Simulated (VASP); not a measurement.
## Gap of SnO2 (Cassiterite), level by level

How far up the ladder of functionals must one climb to get the gap of SnO2 (Cassiterite) right? The levels: LDA, PBE, r2SCAN, TB-mBJ, BLYP, SCAN, HSE06, B3LYP, r2SCANh, PBE + SOC and TB-mBJ + SOC. LASPH is on for some levels and off for others; the table marks which. The start is a cell from a database of measured crystal structures.

Method: LDA; plane waves and PAW (Sn_d, O), in the first sound run; inputs show where later runs differ, in VASP 6.6.1.

**Measured values to reproduce.**

“Study on the Photocatalytic Properties of Flower-Shaped SnO2” (2022, pmc:9565917) quotes from earlier work for SnO2, rutile (bulk crystal): band gap (experimental gap quoted from earlier work) 3.6 eV [literature value quoted in passing in the paper's theory part; sample, method and …].

## (1) The starting structure

It takes space group P4_2/mnm (No. 136, tetragonal). The conventional cell has a = 4.738 Å, b = 4.738 Å, c = 3.187 Å, α = 90.00°, β = 90.00°, γ = 90.00°. Sn has 6 O at 2.05 to 2.06 Å nearest. Nearest to O lie 3 Sn at 2.05 to 2.06 Å. Farther neighbours and most contacts between anions are not listed.

## (2) Bands with LDA, k 3×3×4

Levels along the symmetry lines show where the bands peak and cross; KPOINTS_OPT computes them in the converged potential. LDA, the lowest rung, knows the local density alone.

INCAR

```
SYSTEM = SnO2
PREC = Accurate
ENCUT = 520
EDIFF = 1E-06
NELM = 100
ISMEAR = 0
SIGMA = 0.02
LREAL = .FALSE.
ALGO = Normal
GGA = CA
NBANDS = 42
LORBIT = 11
LWAVE = .FALSE.
LCHARG = .FALSE.
KPAR = 4
NCORE = 2
```

POSCAR

```
SnO2
1.0
    4.7380000000      0.0000000000      0.0000000000
    0.0000000000      4.7380000000      0.0000000000
    0.0000000000      0.0000000000      3.1865000000
Sn O
2 4
Direct
    0.0000000000      0.0000000000      0.0000000000
    0.5000000000      0.5000000000      0.5000000000
    0.3071000000      0.3071000000      0.0000000000
    0.1929000000      0.8071000000      0.5000000000
    0.6929000000      0.6929000000      0.0000000000
    0.8071000000      0.1929000000      0.5000000000
```

KPOINTS

```
Automatic mesh
0
Gamma
3 3 4
0 0 0
```

KPOINTS_OPT

```
Line mode
16
Line-mode
Reciprocal
  0.00000000   0.00000000   0.00000000 GAMMA
  0.00000000   0.50000000   0.00000000 X

  0.00000000   0.50000000   0.00000000 X
  0.50000000   0.50000000   0.00000000 M

  0.50000000   0.50000000   0.00000000 M
  0.00000000   0.00000000   0.00000000 GAMMA

  0.00000000   0.00000000   0.00000000 GAMMA
  0.00000000   0.00000000   0.50000000 Z

  0.00000000   0.00000000   0.50000000 Z
  0.00000000   0.50000000   0.50000000 R

  0.00000000   0.50000000   0.50000000 R
  0.50000000   0.50000000   0.50000000 A

  0.50000000   0.50000000   0.50000000 A
  0.00000000   0.00000000   0.50000000 Z

  0.00000000   0.50000000   0.00000000 X
  0.00000000   0.50000000   0.50000000 R

  0.50000000   0.50000000   0.00000000 M
  0.50000000   0.50000000   0.50000000 A
```

The projector-augmented-wave data sets are Sn_d and O (PBE family, release 64).

Command:

```
$ mpirun -np 8 vasp_std
```

Numbers of over 12 decimals in the logs are rounded to 6 here.

Log:

```text
[banner, memory and clock lines left out]
running    8 mpi-ranks, on    1 nodes
 distrk:  each k-point on    2 cores,    4 groups
 distr:  one band on    2 cores,    1 groups

 POSCAR found type information on POSCAR SnO
 POSCAR found :  2 types and       6 ions
|                                                                             |
|               ----> ADVICE to this user running VASP <----                  |
|                                                                             |
|     You enforced a specific xc type in the INCAR file but a different       |
|     [... a line on the potential file left out ...]
|     I HOPE YOU KNOW WHAT YOU ARE DOING!                                     |
|                                                                             |

 LDA part: xc-table for (Slater(with rela. corr.)+CA(PZ))
 , standard interpolation
 POSCAR, INCAR and KPOINTS ok, starting setup
 FFT: planning ... GRIDC
 FFT: planning ... GRID_SOFT
 FFT: planning ... GRID
 WAVECAR not read
 entering main loop
       N       E                     dE             d eps       ncg     rms          rms(c)
DAV:   1     0.595764314937E+03    0.59576E+03   -0.23884E+04   908   0.194E+03
DAV:   2     0.533896623915E+02   -0.54237E+03   -0.49636E+03   788   0.552E+02
DAV:   3    -0.432142424369E+02   -0.96604E+02   -0.94497E+02   880   0.178E+02
DAV:   4    -0.480232508614E+02   -0.48090E+01   -0.47939E+01   840   0.439E+01
DAV:   5    -0.481395585828E+02   -0.11631E+00   -0.11628E+00   934   0.703E+00    0.151E+01
DAV:   6    -0.425094835887E+02    0.56301E+01   -0.11279E+01  1148   0.525E+01    0.607E+00
DAV:   7    -0.425153786008E+02   -0.58950E-02   -0.16054E+00   824   0.620E+00    0.307E+00
DAV:   8    -0.424374394055E+02    0.77939E-01   -0.16247E-01   980   0.270E+00    0.670E-01
DAV:   9    -0.424255119871E+02    0.11927E-01   -0.14367E-02  1168   0.214E+00    0.110E-01
DAV:  10    -0.424257115874E+02   -0.19960E-03   -0.28380E-03  1012   0.410E-01    0.381E-02
DAV:  11    -0.424257210733E+02   -0.94859E-05   -0.94466E-05  1192   0.895E-02    0.200E-02
DAV:  12    -0.424257219279E+02   -0.85457E-06   -0.61187E-06  1060   0.207E-02
   1 F= -.42425722E+02 E0= -.42425722E+02  d E =-.305425E-43
 Start KPOINTS_OPT (optional k-point list driver)
k-point batch [1-9\144]
       N       E                     dE             ncg
DAV:   1     0.301456386656E+04    0.18834E+04      918
DAV:   2    -0.179309877988E+04   -0.48077E+04      764
DAV:   3    -0.262357310919E+04   -0.83047E+03      884
DAV:   4    -0.266314120108E+04   -0.39568E+02      892
DAV:   5    -0.266406275912E+04   -0.92156E+00     1008
DAV:   6    -0.266408684490E+04   -0.24086E-01      926
DAV:   7    -0.266408858139E+04   -0.17365E-02     1200
DAV:   8    -0.266408858719E+04   -0.57944E-05      852
DAV:   9    -0.266408858728E+04   -0.97298E-07      624
[...]
k-point batch [136-144\144]
       N       E                     dE             ncg
DAV:   1     0.323408978079E+04   -0.13753E+05      862
DAV:   2    -0.178128218819E+04   -0.50154E+04      764
DAV:   3    -0.270359324292E+04   -0.92231E+03      860
DAV:   4    -0.275237796649E+04   -0.48785E+02      872
DAV:   5    -0.275350380470E+04   -0.11258E+01      934
DAV:   6    -0.275354939898E+04   -0.45594E-01      886
DAV:   7    -0.275355260247E+04   -0.32035E-02     1100
DAV:   8    -0.275355261260E+04   -0.10127E-04      878
DAV:   9    -0.275355261271E+04   -0.11539E-06      578
```

Run time: 25 s. Hardware: 8 MPI ranks of AMD EPYC 9R45, shared host; peak memory 1.3 GiB; 3.1 min of CPU time.

Lines that name or quote the potential files are left out of all logs, and their timing lines are given in words.

From OUTCAR (step 2):

```text
ion  position               nearest neighbor table
   1  0.000  0.000  0.000-   4 2.05   6 2.05   4 2.05   6 2.05   5 2.06   3 2.06   2 3.71   2 3.71
                             2 3.71   2 3.71   2 3.71   2 3.71   2 3.71   2 3.71
   2  0.500  0.500  0.500-   3 2.05   5 2.05   3 2.05   5 2.05   4 2.06   6 2.06   1 3.71   1 3.71
                             1 3.71   1 3.71   1 3.71   1 3.71   1 3.71   1 3.71
   3  0.307  0.307  0.000-   2 2.05   2 2.05   1 2.06
   4  0.193  0.807  0.500-   1 2.05   1 2.05   2 2.06
   5  0.693  0.693  0.000-   2 2.05   2 2.05   1 2.06
   6  0.807  0.193  0.500-   1 2.05   1 2.05   2 2.06

  LATTYP: Found a simple tetragonal cell.
 ALAT       =     4.7380000000
 C/A-ratio  =     0.6725411566

 Subroutine GETGRP returns: Found 16 space group operations
 (whereof  8 operations were pure point group operations)

The static configuration has the point symmetry D_2h.
 The point group associated with its full space group is D_4h.

 Found      9 irreducible k-points:

   k-points           NKPTS =      9   k-points in BZ     NKDIM =      9   number of bands    NBANDS=     42

   dimension x,y,z NGX =    36 NGY =   36 NGZ =   24
   dimension x,y,z NGXF=    72 NGYF=   72 NGZF=   48

   ENCUT  =  520.0 eV  38.22 Ry    6.18 a.u.   8.81  8.81  5.92*2*pi/ulx,y,z

   NELECT =      52.0000    total number of electrons

 k-points in reciprocal lattice and weights: Automatic mesh
   0.00000000  0.00000000  0.00000000       0.028
   0.33333333  0.00000000  0.00000000       0.111
   0.33333333  0.33333333  0.00000000       0.111
   0.00000000  0.00000000  0.25000000       0.056
   0.33333333  0.00000000  0.25000000       0.222
   0.33333333  0.33333333  0.25000000       0.222
   0.00000000  0.00000000  0.50000000       0.028
   0.33333333  0.00000000  0.50000000       0.111
   0.33333333  0.33333333  0.50000000       0.111

 average (electrostatic) potential at core
       1 -99.1232       2 -99.1232       3 -67.7399       4 -67.7399       5 -67.7399
       6 -67.7399

 E-fermi :   5.9977

 k-point     1 :       0.0000    0.0000    0.0000
  band No.  band energies     occupation
    ...
     22       4.5476      2.00000
     23       4.5476      2.00000
     24       5.0012      2.00000
     25       5.0012      2.00000
     26       5.8057      2.00000
     27       6.9789      0.00000
     28      11.7300      0.00000
     29      11.9009      0.00000
     30      11.9009      0.00000
     31      15.9161      0.00000
    ...

 k-point     2 :       0.3333    0.0000    0.0000
  band No.  band energies     occupation
    ...
     22       4.1366      2.00000
     23       4.5700      2.00000
     24       4.5895      2.00000
     25       5.0688      2.00000
     26       5.3475      2.00000
     27       8.9072      0.00000
     28      11.0200      0.00000
     29      12.3386      0.00000
     30      12.5014      0.00000
     31      16.5140      0.00000
    ...

 k-point     3 :       0.3333    0.3333    0.0000
  band No.  band energies     occupation
    ...
     22       4.0316      2.00000
     23       4.4860      2.00000
     24       4.5465      2.00000
     25       4.9233      2.00000
     26       5.0959      2.00000
     27       9.7909      0.00000
     28      10.7738      0.00000
     29      12.8025      0.00000
     30      12.9140      0.00000
     31      16.2441      0.00000
    ...

  Total       -0.0697873     -0.0697873      0.7318162     -0.0000000      0.0000000      0.0000000
  in kB       -1.5630862     -1.5630862     16.3911179     -0.0000000      0.0000000      0.0000000
  external PRESSURE =       4.4216485 kB  Pullay stress =       0.0000000 kB

  energy-cutoff  :      520.00
  volume of cell :       71.53
      direct lattice vectors                 reciprocal lattice vectors
     4.738000000  0.000000000  0.000000000     0.211059519  0.000000000  0.000000000
     0.000000000  4.738000000  0.000000000     0.000000000  0.211059519  0.000000000
     0.000000000  0.000000000  3.186500000     0.000000000  0.000000000  0.313823945

 POSITION                                       TOTAL-FORCE (eV/Angst)
 -----------------------------------------------------------------------------------
      0.00000      0.00000      0.00000        -0.000000      0.000000     -0.000000
      2.36900      2.36900      1.59325        -0.000000      0.000000     -0.000000
      1.45504      1.45504      0.00000        -0.131867     -0.131867      0.000000
      0.91396      3.82404      1.59325         0.131867     -0.131867     -0.000000
      3.28296      3.28296      0.00000         0.131867      0.131867     -0.000000
      3.82404      0.91396      1.59325        -0.131867      0.131867     -0.000000
 -----------------------------------------------------------------------------------
    total drift:                               -0.000000      0.000000      0.000000

  FREE ENERGIE OF THE ION-ELECTRON SYSTEM (eV)
  ---------------------------------------------------
  free  energy   TOTEN  =       -42.4257219279 eV

  energy  without entropy=      -42.4257219279  energy(sigma->0) =      -42.42572193

 total charge
# of ion       s       p       d       tot
------------------------------------------
    1        0.885   1.122  10.400  12.407
    2        0.885   1.122  10.400  12.407
    3        1.547   3.492   0.000   5.038
    4        1.547   3.492   0.000   5.038
    5        1.547   3.492   0.000   5.038
    6        1.547   3.492   0.000   5.038
--------------------------------------------------
tot          7.956  16.211  20.801  44.968

[... 3 further parts left out ...]
```

Spin-orbit coupling is off here; with elements this heavy it splits and shifts levels by tenths of an eV or more. The PAW data sets were made with PBE, though LDA sets exist; this is a small mismatch.

This step gave:

| Quantity | Value |
| --- | --- |
| SCF cycles | 12 |
| electrons | 52 |
| bands | 42 |
| irreducible k-points | 9 |
| symmetry operations | 16 |
| free energy (TOTEN) | -42.43 eV |
| Fermi energy | 5.998 eV |
| pressure | 0.4422 GPa |
| metallic | no |
| least gap on mesh and path | 1.173 eV |
| least direct gap on mesh and path | 1.173 eV |
| valence top at k | 0, 0, 0 |
| conduction bottom at k | 0, 0, 0 |
| least direct gap at k | 0, 0, 0 |

The electronic bands at the labelled points (eV, zero at the valence-band top; v1 is the highest filled band, c1 the lowest empty one):

```csv
point,v4,v3,v2,v1,c1,c2,c3,c4
Γ,-1.26,-0.81,-0.81,0.00,1.17,5.92,6.10,6.10
0.47 of the way,-1.25,-1.23,-0.77,-0.27,2.34,5.56,6.31,6.48
X,-1.22,-1.22,-0.66,-0.66,4.31,4.31,6.82,6.82
0.53 of the way,-1.29,-1.29,-0.81,-0.81,4.51,4.51,7.09,7.09
M,-1.34,-1.34,-0.92,-0.92,4.68,4.68,7.30,7.30
0.47 of the way,-1.30,-1.22,-0.86,-0.54,3.39,5.18,6.76,6.90
Γ,-1.26,-0.81,-0.81,0.00,1.17,5.92,6.10,6.10
0.53 of the way,-2.64,-0.89,-0.89,-0.59,3.94,6.77,8.39,8.39
Z,-1.71,-1.71,-1.28,-1.28,6.05,6.05,9.51,9.51
0.47 of the way,-1.50,-1.50,-1.18,-1.18,6.14,6.14,8.67,8.67
R,-1.13,-1.13,-0.72,-0.72,6.32,6.32,7.84,7.84
0.47 of the way,-1.03,-1.03,-1.01,-1.01,5.42,5.42,8.43,8.43
A,-1.00,-1.00,-0.85,-0.85,4.74,4.74,8.59,8.59
0.47 of the way,-1.27,-1.24,-1.04,-0.99,5.46,5.92,7.84,9.52
Z,-1.71,-1.71,-1.28,-1.28,6.05,6.05,9.51,9.51
jump to X,-1.22,-1.22,-0.66,-0.66,4.31,4.31,6.82,6.82
0.47 of the way,-1.35,-1.35,-0.84,-0.84,5.34,5.34,8.40,8.40
R,-1.13,-1.13,-0.72,-0.72,6.32,6.32,7.84,7.84
jump to M,-1.34,-1.34,-0.92,-0.92,4.68,4.68,7.30,7.30
0.47 of the way,-0.90,-0.90,-0.89,-0.89,5.00,5.00,8.48,8.48
A,-1.00,-1.00,-0.85,-0.85,4.74,4.74,8.59,8.59
```

Of the projections kept (Sn, O), the largest for each band there; the rest of the weight can lie on other orbitals:

```csv
point,v4,v3,v2,v1,c1,c2,c3,c4
Γ,O 0.85,O 0.99,O 0.99,O 1.00,Sn 0.63,Sn 0.64,Sn 0.78,Sn 0.78
X,O 0.87,O 0.87,O 0.97,O 0.97,O 0.52,O 0.52,Sn 0.73,Sn 0.73
M,O 0.85,O 0.85,O 0.96,O 0.96,Sn 0.53,Sn 0.53,Sn 0.55,Sn 0.55
Γ,O 0.85,O 0.99,O 0.99,O 1.00,Sn 0.63,Sn 0.64,Sn 0.78,Sn 0.78
Z,O 0.97,O 0.97,O 0.93,O 0.93,O 0.51,O 0.51,O 0.59,O 0.59
R,O 1.00,O 1.00,O 0.88,O 0.88,O 0.51,O 0.51,Sn 0.69,Sn 0.69
```

Force by atom:

```csv
atom,x (eV/Å),y (eV/Å),z (eV/Å),size
Sn1,0.000,0.000,0.000,0.000
Sn2,0.000,0.000,0.000,0.000
O3,-0.132,-0.132,0.000,0.186
O4,0.132,-0.132,0.000,0.186
O5,0.132,0.132,0.000,0.186
O6,-0.132,0.132,0.000,0.186
```

The gap is 1.17 eV, direct at Γ.

[end of part 1 of 6]

[Lines on the potential files, build, host, timing and source positions are cut from VASP's logs without a mark.]

[Logs are printed without paths, hosts, clocks, repeated set-up lines and the standing remarks that a program may print on its own settings, such as how far it seeks lower states.]

[Hosts, paths, dates, database ids (printed as entryN), source tags and the programs' standing remarks are cut or masked in the printed files.]

[A measured line is paired with the nearest computed mode of its activity, which favours agreement.]

[In band tables of VASP the shares of atoms and orbitals are scaled to a sum of 1 inside the atoms' spheres.]
